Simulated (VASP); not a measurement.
Given:

```
CELL_PARAMETERS angstrom
      0.00000     2.28279     2.28279
      2.28279     0.00000     2.28279
      2.28279     2.28279     0.00000
ATOMIC_POSITIONS crystal
  B  0.00000 0.00000 0.00000
  P  0.25000 0.25000 0.25000
```

These are revPBE GGA, VASP's PBE PAW potentials (set 64) (plane waves; VASP) values and carry that method's errors. Numerical set-up: 520 eV cut-off, 10×10×10 Γ-centred mesh, Gaussian smearing of 0.050 eV, potentials B P.

Problem. Give the energy at these volumes per atom, relative to the lowest: 11.18, 11.53, 11.89, 12.25, 12.60 Å³.

Solution. 23.5, 5.7, 0.0, 4.8, 18.8 meV/atom. A third-order Birch-Murnaghan fit gives B0 = 157 GPa and B0′ = 3.8.

Measured: bulk modulus 176 GPa at 0 K (computed value off by -11.2 %), as given by Tamar Goldzak et al., The Journal of Chemical Physics (2022), arXiv:2208.04865 [0 K, zero-point effect removed]; a 4.525 Å at 0 K (computed value off by +0.9 %), as given by Daniel Mejia-Rodriguez et al., Physical Review B (2018), arXiv:1807.09216 [static lattice: zero-point anharmonic expansion removed].

The compound is BP in the zinc blende structure. It was relaxed first.
